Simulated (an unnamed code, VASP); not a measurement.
# Cross-check of K2Se between VASP and the unnamed code

One calculation is typed for both programs; each brings its own data sets and cutoff. How far apart do they land? The cell comes out of the VASP series on this material, whose earlier steps may have relaxed, scaled or displaced it; both programs get it as it stands.

Calculated with the unnamed code; plane waves, with VASP 6.6.1 beside it; band structure at LDA, spin-orbit coupling, single point at LDA, spin-orbit coupling and band structure at LDA.

**1. The starting structure**

Symmetry: Fm-3m, No. 225, cubic system. Conventional cell: a = 7.676 Å, b = 7.676 Å, c = 7.676 Å, α = 90.00°, β = 90.00°, γ = 90.00°. K has 4 Se at 3.32 Å nearest. Nearest to Se lie 8 K at 3.32 Å. Farther neighbours and most contacts between anions are not listed.

Structure file:

```
K Se
1.0
     0.00000    3.83800    3.83800
     3.83800    0.00000    3.83800
     3.83800    3.83800    0.00000
K Se
2 1
Cartesian
  1.9190 1.9190 1.9190
  5.7570 5.7570 5.7570
  0.0000 0.0000 0.0000
```

**2. VASP: band structure, LDA, spin-orbit coupling**

The same path points are solved in both programs, so levels can be compared one by one.

Lines of VASP's logs that name or quote its potential files are left out.

INCAR reads:

```
SYSTEM = K2Se
PREC = Accurate
ENCUT = 400
EDIFF = 1E-06
NELM = 100
ISMEAR = 0
SIGMA = 0.02
LREAL = .FALSE.
ALGO = Normal
GGA = CA
LNONCOLLINEAR = .TRUE.
MAGMOM = 0 0 0 0 0 0 0 0 0
NBANDS = 36
GGA_COMPAT = .FALSE.
LASPH = .TRUE.
LSORBIT = .TRUE.
LORBIT = 11
LWAVE = .FALSE.
LCHARG = .FALSE.
KPAR = 4
ISIF = 2
```

POSCAR reads:

```
K2Se
1.0
    0.0000000000      3.8380000000      3.8380000000
    3.8380000000      0.0000000000      3.8380000000
    3.8380000000      3.8380000000      0.0000000000
K Se
2 1
Direct
    0.2500000000      0.2500000000      0.2500000000
    0.7500000000      0.7500000000      0.7500000000
    0.0000000000      0.0000000000      0.0000000000
```

KPOINTS reads:

```
Automatic mesh
0
Gamma
6 6 6
0 0 0
```

KPOINTS_OPT reads:

```
Line mode
16
Line-mode
Reciprocal
  0.00000000   0.00000000   0.00000000 GAMMA
  0.50000000   0.00000000   0.50000000 X

  0.50000000   0.00000000   0.50000000 X
  0.50000000   0.25000000   0.75000000 W

  0.50000000   0.25000000   0.75000000 W
  0.37500000   0.37500000   0.75000000 K

  0.37500000   0.37500000   0.75000000 K
  0.00000000   0.00000000   0.00000000 GAMMA

  0.00000000   0.00000000   0.00000000 GAMMA
  0.50000000   0.50000000   0.50000000 L

  0.50000000   0.50000000   0.50000000 L
  0.62500000   0.25000000   0.62500000 U

  0.62500000   0.25000000   0.62500000 U
  0.50000000   0.25000000   0.75000000 W

  0.50000000   0.25000000   0.75000000 W
  0.50000000   0.50000000   0.50000000 L

  0.50000000   0.50000000   0.50000000 L
  0.37500000   0.37500000   0.75000000 K

  0.62500000   0.25000000   0.62500000 U
  0.50000000   0.00000000   0.50000000 X
```

PAW data sets: K_sv and Se (LDA family, release 64).

Started as:

```
$ mpirun -np 4 vasp_ncl
```

Numbers of over 12 decimals in the logs are rounded to 6 here.

Log:

```text
[banner, memory and clock lines left out]
running    4 mpi-ranks, on    1 nodes
 distrk:  each k-point on    1 cores,    4 groups
 distr:  one band on    1 cores,    1 groups

 POSCAR found type information on POSCAR K Se
 POSCAR found :  2 types and       3 ions
 LDA part: xc-table for (Slater(with rela. corr.)+CA(PZ))
 , standard interpolation
 POSCAR, INCAR and KPOINTS ok, starting setup
 FFT: planning ... GRIDC
 FFT: planning ... GRID_SOFT
 FFT: planning ... GRID
 WAVECAR not read
 entering main loop
       N       E                     dE             d eps       ncg     rms          rms(c)
DAV:   1     0.152756195626E+03    0.15276E+03   -0.91085E+03  1152   0.943E+02
DAV:   2     0.301787768489E+01   -0.14974E+03   -0.14224E+03  1368   0.315E+02
DAV:   3    -0.103545254391E+02   -0.13372E+02   -0.13303E+02  1776   0.728E+01
DAV:   4    -0.109364695360E+02   -0.58194E+00   -0.57962E+00  1772   0.147E+01
DAV:   5    -0.109555336069E+02   -0.19064E-01   -0.19062E-01  1692   0.208E+00    0.530E+00
DAV:   6    -0.999438258266E+01    0.96115E+00   -0.14658E+00  1464   0.645E+00    0.422E+00
DAV:   7    -0.989205333522E+01    0.10233E+00   -0.66018E-01  1432   0.316E+00    0.279E+00
DAV:   8    -0.989069878292E+01    0.13546E-02   -0.14337E-01  1588   0.163E+00    0.144E+00
DAV:   9    -0.989090438319E+01   -0.20560E-03   -0.82973E-03  1380   0.532E-01    0.404E-01
DAV:  10    -0.988939402878E+01    0.15104E-02   -0.94758E-03  1524   0.345E-01    0.149E-01
DAV:  11    -0.989001676917E+01   -0.62274E-03   -0.13126E-03  1352   0.192E-01    0.574E-02
DAV:  12    -0.989002022123E+01   -0.34521E-05   -0.91979E-05  1852   0.526E-02    0.373E-02
DAV:  13    -0.989003080088E+01   -0.10580E-04   -0.19309E-05  1324   0.173E-02    0.259E-02
DAV:  14    -0.989004191070E+01   -0.11110E-04   -0.74927E-06  1048   0.121E-02    0.634E-03
DAV:  15    -0.989004195541E+01   -0.44704E-07   -0.21720E-07  1096   0.411E-03
   1 F= -.98900420E+01 E0= -.98900420E+01  d E =-.171854E-26  mag=     0.0000     0.0000    -0.0000
 Start KPOINTS_OPT (optional k-point list driver)
k-point batch [1-16\160]
       N       E                     dE             ncg
DAV:   1    -0.242359417221E+04   -0.64273E+04     1152
DAV:   2    -0.474244979424E+04   -0.23189E+04     1360
DAV:   3    -0.494746865092E+04   -0.20502E+03     1784
DAV:   4    -0.495812169227E+04   -0.10653E+02     1776
DAV:   5    -0.495848201530E+04   -0.36032E+00     1664
DAV:   6    -0.495848769724E+04   -0.56819E-02     1800
DAV:   7    -0.495848781122E+04   -0.11398E-03     1616
DAV:   8    -0.495848781596E+04   -0.47434E-05     1444
DAV:   9    -0.495848781605E+04   -0.88813E-07     1120
[...]
k-point batch [145-160\160]
       N       E                     dE             ncg
DAV:   1    -0.237316704622E+04   -0.11131E+05     1152
DAV:   2    -0.474021620961E+04   -0.23670E+04     1360
DAV:   3    -0.495005782748E+04   -0.20984E+03     1792
DAV:   4    -0.496182229603E+04   -0.11764E+02     1888
DAV:   5    -0.496215134413E+04   -0.32905E+00     1644
DAV:   6    -0.496215574286E+04   -0.43987E-02     1764
DAV:   7    -0.496215585340E+04   -0.11054E-03     1728
DAV:   8    -0.496215585498E+04   -0.15746E-05     1352
DAV:   9    -0.496215585506E+04   -0.86387E-07     1128
```

OUTCAR, selected parts (step 2):

```text
ion  position               nearest neighbor table
   1  0.250  0.250  0.250-
   2  0.750  0.750  0.750-
   3  0.000  0.000  0.000-

  LATTYP: Found a face centered cubic cell.
 ALAT       =     7.6760000000

 Subroutine GETGRP returns: Found 48 space group operations
 (whereof 48 operations were pure point group operations)

The static configuration has the point symmetry O_h .

 Found     16 irreducible k-points:

   k-points           NKPTS =     16   k-points in BZ     NKDIM =     16   number of bands    NBANDS=     36

   dimension x,y,z NGX =    36 NGY =   36 NGZ =   36
   dimension x,y,z NGXF=    72 NGYF=   72 NGZF=   72

   ENCUT  =  400.0 eV  29.40 Ry    5.42 a.u.   8.85  8.85  8.85*2*pi/ulx,y,z

   NELECT =      24.0000    total number of electrons

 k-points in reciprocal lattice and weights: Automatic mesh
   0.00000000  0.00000000  0.00000000       0.005
   0.16666667  0.00000000  0.00000000       0.037
   0.33333333  0.00000000  0.00000000       0.037
   0.50000000  0.00000000  0.00000000       0.019
   0.16666667  0.16666667  0.00000000       0.028
   0.33333333  0.16666667  0.00000000       0.111
   0.50000000  0.16666667  0.00000000       0.111
  -0.33333333  0.16666667  0.00000000       0.111
  -0.16666667  0.16666667  0.00000000       0.056
[...]
-0.33333333  0.33333333  0.16666667       0.111
  -0.33333333  0.50000000  0.16666667       0.056

 average (electrostatic) potential at core
       1 -36.7430       2 -36.7430       3 -62.5775

 E-fermi :  -0.6297

 k-point     1 :       0.0000    0.0000    0.0000
  band No.  band energies     occupation
    ...
     20      -1.2112      1.00000
     21      -0.9140      1.00000
     22      -0.9140      1.00000
     23      -0.9140      1.00000
     24      -0.9140      1.00000
     25       1.0351      0.00000
     26       1.0351      0.00000
     27       4.2789      0.00000
     28       4.2789      0.00000
     29       4.2789      0.00000
    ...

 k-point     2 :       0.1667    0.0000    0.0000
  band No.  band energies     occupation
    ...
     20      -1.3176      1.00000
     21      -1.0147      1.00000
     22      -1.0147      1.00000
     23      -0.8860      1.00000
     24      -0.8860      1.00000
     25       1.6194      0.00000
     26       1.6194      0.00000
     27       4.2928      0.00000
     28       4.2928      0.00000
     29       4.2953      0.00000
    ...

 k-point     3 :       0.3333    0.0000    0.0000
  band No.  band energies     occupation
    ...
     20      -1.5280      1.00000
     21      -1.0072      1.00000
     22      -1.0072      1.00000
     23      -0.8300      1.00000
     24      -0.8300      1.00000
     25       2.6485      0.00000
     26       2.6485      0.00000
     27       4.3944      0.00000
     28       4.3944      0.00000
     29       4.4014      0.00000
    ...

  Total       -1.0077389     -1.0077389     -1.0077389      0.0000000      0.0000000     -0.0000000
  in kB      -14.2795224    -14.2795224    -14.2795224      0.0000000      0.0000000     -0.0000000
  external PRESSURE =     -14.2795224 kB  Pullay stress =       0.0000000 kB

  energy-cutoff  :      400.00
  volume of cell :      113.07
      direct lattice vectors                 reciprocal lattice vectors
     0.000000000  3.838000000  3.838000000    -0.130276186  0.130276186  0.130276186
     3.838000000  0.000000000  3.838000000     0.130276186 -0.130276186  0.130276186
     3.838000000  3.838000000  0.000000000     0.130276186  0.130276186 -0.130276186

 POSITION                                       TOTAL-FORCE (eV/Angst)
 -----------------------------------------------------------------------------------
      1.91900      1.91900      1.91900         0.000000      0.000000      0.000000
      5.75700      5.75700      5.75700        -0.000000     -0.000000     -0.000000
      0.00000      0.00000      0.00000        -0.000000      0.000000     -0.000000
 -----------------------------------------------------------------------------------
    total drift:                                0.000000      0.000000      0.000000

  FREE ENERGIE OF THE ION-ELECTRON SYSTEM (eV)
  ---------------------------------------------------
  free  energy   TOTEN  =        -9.8900419554 eV

  energy  without entropy=       -9.8900419554  energy(sigma->0) =       -9.89004196

 Spin-Orbit-Coupling matrix elements
 Ion:    1  E_soc:     -0.0088728
 Ion:    2  E_soc:     -0.0088728
 Ion:    3  E_soc:     -0.0401316

 total charge
# of ion       s       p       d       tot
------------------------------------------
    1        1.965   5.556   0.033   7.554
    2        1.965   5.556   0.033   7.554
    3        1.438   2.396   0.001   3.835
--------------------------------------------------
tot          5.368  13.507   0.066  18.942

 magnetization (x)
# of ion       s       p       d       tot
------------------------------------------
    1        0.000   0.000   0.000   0.000
    2       -0.000   0.000   0.000  -0.000
    3        0.000   0.000   0.000   0.000
--------------------------------------------------
tot          0.000   0.000   0.000   0.000

 magnetization (y)
# of ion       s       p       d       tot
------------------------------------------
    1        0.000   0.000   0.000   0.000
    2        0.000   0.000   0.000   0.000
    3        0.000   0.000   0.000   0.000
--------------------------------------------------
tot          0.000   0.000   0.000   0.000

 magnetization (z)
# of ion       s       p       d       tot
------------------------------------------
    1       -0.000   0.000   0.000  -0.000
    2       -0.000   0.000   0.000  -0.000
    3        0.000   0.000  -0.000   0.000
--------------------------------------------------
tot         -0.000   0.000  -0.000  -0.000

[... 3 further parts left out ...]
```

The run ends at a pressure of -1.43 GPa.

**3. The unnamed code: band structure, LDA, spin-orbit coupling**

The unnamed code runs on its fully relativistic PAW (standard-fr) files.

The same cell, functional (in two slightly different forms), mesh and smearing now go to the unnamed code, which takes its cutoff from its data sets.

input.yaml reads:

```yaml
crystal:
  lattice:
    - [0.0, 3.838, 3.838]
    - [3.838, 0.0, 3.838]
    - [3.838, 3.838, 0.0]
  atoms:
    - { symbol: K, position: [0.25, 0.25, 0.25] }
    - { symbol: K, position: [0.75, 0.75, 0.75] }
    - { symbol: Se, position: [0.0, 0.0, 0.0] }
hamiltonian:
  xc: lda
  pseudopotentials: { kind: paw_fr }
magnetization:
  noncollinear: true
  spin_orbit: true
kpoints:
  mp_grid: { grid: [6, 6, 6] }
  band_path:
    path:
      - [0.0, 0.0, 0.0]
      - [0.16667, 0.0, 0.16667]
      - [0.33333, 0.0, 0.33333]
      - [0.5, 0.0, 0.5]
      - [0.5, 0.08333, 0.58333]
      - [0.5, 0.18333, 0.68333]
      - [0.5, 0.25, 0.75]
      - [0.45, 0.3, 0.75]
      - [0.40833, 0.34167, 0.75]
      - [0.35, 0.35, 0.7]
      - [0.225, 0.225, 0.45]
      - [0.075, 0.075, 0.15]
      - [0.03333, 0.03333, 0.03333]
      - [0.23333, 0.23333, 0.23333]
      - [0.4, 0.4, 0.4]
      - [0.51667, 0.46667, 0.51667]
      - [0.55833, 0.38333, 0.55833]
      - [0.60833, 0.28333, 0.60833]
      - [0.60833, 0.25, 0.64167]
      - [0.55833, 0.25, 0.69167]
      - [0.51667, 0.25, 0.73333]
      - [0.5, 0.3, 0.7]
      - [0.5, 0.38333, 0.61667]
      - [0.5, 0.48333, 0.51667]
      - [0.475, 0.475, 0.55]
      - [0.425, 0.425, 0.65]
      - [0.38333, 0.38333, 0.73333]
      - [0.59167, 0.18333, 0.59167]
      - [0.55, 0.1, 0.55]
      - [0.5, 0.0, 0.5]
    npoints: 1
scf:
  occupations: { method: gaussian, width: 0.02 }
  n_extra_bands: 14
output:
  forces: true
  stress: true
  eigenvalues: true
```

Started as:

```
$ dft run input.yaml --threads 2 --pin off --max-ram 4608MiB --backend cpu --events-out ev --progress --plain --runs-dir out
```

Log:

```text
scf.n_extra_bands = 14 over 34 filled bands (N_el = 34.0): the run solves 48 bands
Engine: dft, aarch64-unknown-linux-gnu
Pseudopotentials: kind: paw_fr
Pseudopotential: K, paw_fr, valence charge 9, recommended cutoff 420 eV (normal), K.paw#standard-fr
Pseudopotential: Se, paw_fr, valence charge 16, recommended cutoff 420 eV (normal), Se.paw#standard-fr
Functional definition: SPW92
  exchange = slater_x
  correlation = pw_c
non-collinear run that drives no moment, with spin-orbit: no starting moment large enough to seed its density (crystal.atoms[].spin), no starting occupations that ask for one, no magnetisation constraint and no magnetic field, so the semilocal B_xc is pinned to zero
Crystal: 3 atoms, lattice volume = 113.069 Å³
Basis set: ecut = 420 eV, 2229 PW (Γ)
Bands: 48, of which v1, the nominal top of the filled ones, is band 34 counted from 1 (33 counted from 0)
Symmetry: 48 space group operations + 48 with time reversal
Magnetic group: BNS 225.117 (UNI 1619), of the structure as read, at distance tolerance 4.8e-5 Å
k-points: 16 of 216
Projection manifold: j_resolved (fully-relativistic pseudo-atomic orbitals)
Non-local potential: K, projectors of the file, l = 0: 3, l = 1: 4, l = 2: 4
Non-local potential: Se, projectors of the file, l = 0: 2, l = 1: 4, l = 2: 6, l = 3: 2
PAW form: soft (Blöchl's): semilocal exchange-correlation on the pseudo side does not see the compensation charge
PAW frozen core: K, regenerated for the run's functional, and the local potential with it (the file was generated under x = pbe(κ = 0.804, μ = 0.219515), c = pbe(β = 0.066725))
PAW frozen core: Se, regenerated for the run's functional, and the local potential with it (the file was generated under x = pbe(κ = 0.804, μ = 0.219515), c = pbe(β = 0.066725))
PAW one-centre angular grid: K, 110 points (default); XC on 64 Gauss nodes
PAW one-centre angular grid: Se, 590 points (default); XC on 64 Gauss nodes
Initial density: superposition of atomic densities (chi_scale 0.1, normalization cell, long waves kept (reshape's long-wave potential 0.00 eV rms))
Initial wavefunctions: pseudopotential atomic-orbital guess
Functional: x = slater, c = lda
SCF iter   1: F=—  HF=-8380.842091 eV  |F-HF|=—  |Δ(HF+E_count)|=         —  Δρ=4.60e-2  dr2=4.01e0  dr2_m=0.00e0 (ungated)  ethr=3.10e-3  |M|=0.00e0 ∫|m|=0.00e0 μB  |m|>n=0.0e0 m-floor=0.0e0 τ_xc=0.0e0  β_m=0.30  ⟨swp⟩=9.0  Hψ=2245  notcnv=0  defer=28
preconditioner: auto → none  [insulator: Δε(μ)=0.977 eV  Ē_g=14.762 eV  σ=0.020 eV  W_gap=1.00  n_scr=14 (ndim 8)  ℏωp=15.6 eV  f_vac=0.014  D(μ)=0.00/eV (n_scr^D=0)  ε∞_Penn≈2.1]
SCF iter   2: F=—  HF=-8379.545557 eV  |F-HF|=—  |Δ(HF+E_count)|=    1.30e0  Δρ=1.91e-2  dr2=4.55e-1  dr2_m=0.00e0 (ungated)  ethr=3.10e-3  |M|=0.00e0 ∫|m|=0.00e0 μB  |m|>n=0.0e0 m-floor=0.0e0 τ_xc=0.0e0  β_m=0.35  ⟨swp⟩=4.0  Hψ=860  notcnv=0  defer=124
SCF iter   3: F=—  HF=-8379.374538 eV  |F-HF|=—  |Δ(HF+E_count)|=   1.71e-1  Δρ=9.84e-3  dr2=1.10e-1  dr2_m=0.00e0 (ungated)  ethr=1.34e-3  |M|=0.00e0 ∫|m|=0.00e0 μB  |m|>n=0.0e0 m-floor=0.0e0 τ_xc=0.0e0  β_m=0.52  ⟨swp⟩=3.0  Hψ=564  notcnv=0  defer=124
SCF iter   4: F=—  HF=-8379.329015 eV  |F-HF|=—  |Δ(HF+E_count)|=   4.55e-2  Δρ=1.47e-3  dr2=2.23e-3  dr2_m=0.00e0 (ungated)  ethr=3.24e-4  |M|=0.00e0 ∫|m|=0.00e0 μB  |m|>n=0.0e0 m-floor=0.0e0 τ_xc=0.0e0  β_m=0.59  ⟨swp⟩=3.0  Hψ=644  notcnv=0  defer=124
SCF iter   5: F=—  HF=-8379.328728 eV  |F-HF|=—  |Δ(HF+E_count)|=   2.88e-4  Δρ=1.20e-4  dr2=9.87e-6  dr2_m=0.00e0 (ungated)  ethr=6.56e-6  |M|=0.00e0 ∫|m|=0.00e0 μB  |m|>n=0.0e0 m-floor=0.0e0 τ_xc=0.0e0  β_m=0.80  ⟨swp⟩=3.0  Hψ=644  notcnv=0  defer=124
SCF iter   6: F=—  HF=-8379.328697 eV  |F-HF|=—  |Δ(HF+E_count)|=   3.08e-5  Δρ=2.91e-5  dr2=1.62e-6  dr2_m=0.00e0 (ungated)  ethr=2.90e-8  |M|=0.00e0 ∫|m|=0.00e0 μB  |m|>n=0.0e0 m-floor=0.0e0 τ_xc=0.0e0  β_m=0.71  ⟨swp⟩=2.0  Hψ=656  notcnv=0  defer=124
SCF iter   7: F=-8379.328696 eV  HF=-8379.328696 eV  |F-HF|=3.87e-8  |Δ(HF+E_count)|=   6.64e-7  Δρ=4.12e-6  dr2=3.11e-8  dr2_m=0.00e0 (ungated)  ethr=2.94e-10  |M|=0.00e0 ∫|m|=0.00e0 μB  |m|>n=0.0e0 m-floor=0.0e0 τ_xc=0.0e0  ⟨swp⟩=10.0  Hψ=2031  notcnv=0
SCF 1 converged in 7 iterations: F = -8379.328696 eV  dr2 = 3.11e-8
  greatest PAW one-centre occupation: 0.999 electrons in one spin orbital (limit 2), on the Se atom at site 2 (counted from 0), in its partial waves of l = 2
NSCF: frozen V_eff on 30 k-points
SCF converged after 7 iterations
Magnetization: |M| = 0.0000 μB,  M = (+0.0000, +0.0000, +0.0000) μB
Absolute magnetization: 0.0000 μB (∫|m|)
  site 0: m = (+0.0000, +0.0000, +0.0000) μB, |m| = 0.0000 μB  (R = 1.37 Å)
  site 1: m = (+0.0000, +0.0000, +0.0000) μB, |m| = 0.0000 μB  (R = 1.37 Å)
  site 2: m = (+0.0000, +0.0000, +0.0000) μB, |m| = 0.0000 μB  (R = 1.37 Å)
Free energy (F): -8379.328696 eV
Harris-Foulkes:  -8379.328696 eV  (|F-HF|=3.87e-8)
Internal energy: -8379.328696 eV  (E = F + TS)
E sigma→0 (E₀):  -8379.328696 eV
Fermi energy:    3.506350 eV
--- Per-component energies (eV) ---
  E_band       = -654.925102
  E_kinetic    = 626.872472
  E_local      = -4293.399643  (includes V_loc(G=0)·N_el)
  E_nonlocal   = -558.278535
  E_hartree    = 1921.694633
  E_xc         = -369.753984
  E_vxc        = -425.860022  (∫ρ·V_xc dr)
  E_paw        = -3312.772531  (= ΣΔE_a)
  E_vpaw       = 152.343247  (= ΣTr[D̂ρ^β])
  E_aug_tail   = -0.000602  (compensation charges beyond the density's cutoff)
  E_ewald      = -2396.430602
  E_core_change = 2.740096  (= ΣΔE_core)
  E_smearing   = -0.000000  (= −TS)
  E_closure    = -0.000000  (closes the sum)
  Σ components = -8379.328696   (vs F -8379.328696, Δ=0.00e0)
--- Forces (eV/Å), atoms counted from 1 ---
  atom   1  K     -0.00000000    -0.00000000    -0.00000000
  atom   2  K     -0.00000000    -0.00000000    -0.00000000
  atom   3  Se    -0.00000000    -0.00000000     0.00000000
  max |Σ_I F_I| component: 6.94e-18 eV/Å
--- Stress (GPa, compression-positive) ---
       -1.480699       0.000000      -0.000000
       -0.000000      -1.480699      -0.000000
       -0.000000       0.000000      -1.480699
  P = ⅓ Tr σ = -1.4807 GPa (-14.807 kbar)
--- Band table (eV; the first three rows and the last of 16) ---
  k-point 0: bands = [... 30 lower, 2.4668, 2.4668, 2.4668, 2.4668, 4.4066, 4.4066, 7.6679, 7.6679, ... 10 higher]
  k-point 1: bands = [... 30 lower, 2.3648, 2.3648, 2.4948, 2.4948, 4.9910, 4.9910, 7.6806, 7.6806, ... 10 higher]
  k-point 2: bands = [... 30 lower, 2.3709, 2.3709, 2.5508, 2.5508, 6.0205, 6.0205, 7.7793, 7.7793, ... 10 higher]
  k-point 15: bands = [... 30 lower, 2.2845, 2.2845, 2.5324, 2.5324, 5.8732, 5.8732, 7.5331, 7.5331, ... 10 higher]
```

Run time: 31 s. Hardware: 2 threads of Arm Neoverse N1, shared host; peak memory 0.56 GiB; 60 s of CPU time.

In the SCF lines HF is the Harris–Foulkes energy and dr2 the Hartree energy of the density residual, in eV; the loop may stop once dr2 is under the threshold and the program's other checks hold. Hψ counts applications of the Hamiltonian.

(Part 1 of 2 ends here.)

[Lines on the potential files, build, host, timing and source positions are cut from VASP's logs without a mark.]

[Logs are printed without paths, hosts, clocks, repeated set-up lines and the standing remarks that a program may print on its own settings, such as how far it seeks lower states.]

[Hosts, paths, dates, database ids (printed as entryN), source tags and the programs' standing remarks are cut or masked in the printed files.]
